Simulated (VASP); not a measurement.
The system is ZrGeSe.

```
Zr Ge Se
1.0
     3.68240    0.00000    0.00000
     0.00000    3.68240    0.00000
     0.00000    0.00000    8.27350
Zr Ge Se
2 2 2
Direct
  0.00000 0.50000 0.26296
  0.50000 0.00000 0.73704
  0.00000 0.00000 0.00000
  0.50000 0.50000 0.00000
  0.00000 0.50000 0.61998
  0.50000 0.00000 0.38002
```

Base run:

- Program: VASP 6.6.1
- Functional: PBE
- Potentials or basis: VASP PAW PBE potentials, release 64 (Zr_sv, Ge_d, Se)
- Cutoff: 520 eV
- k mesh: 10 × 10 × 6
- Occupations: methfessel-paxton, width 0.1 eV
- Spin: no spin polarisation

Its results: pressure 4.7 GPa.

**Question.** The run is repeated on the same cell with these changes: functional from PBE to r2SCAN. What comes out?

**Answer.** Pressure 3.6 GPa.

Caveats: the PAW data sets were made with another functional, which shifts forces and pressure a little (some runs).

Time and hardware: of two timed runs behind this (inputs of 6 atoms), the shorter took 3.8 min of wall time and the longer 14 min, on 2 MPI ranks of Intel Xeon 6975P-C (Granite Rapids). The hosts were shared, so the times are rough.
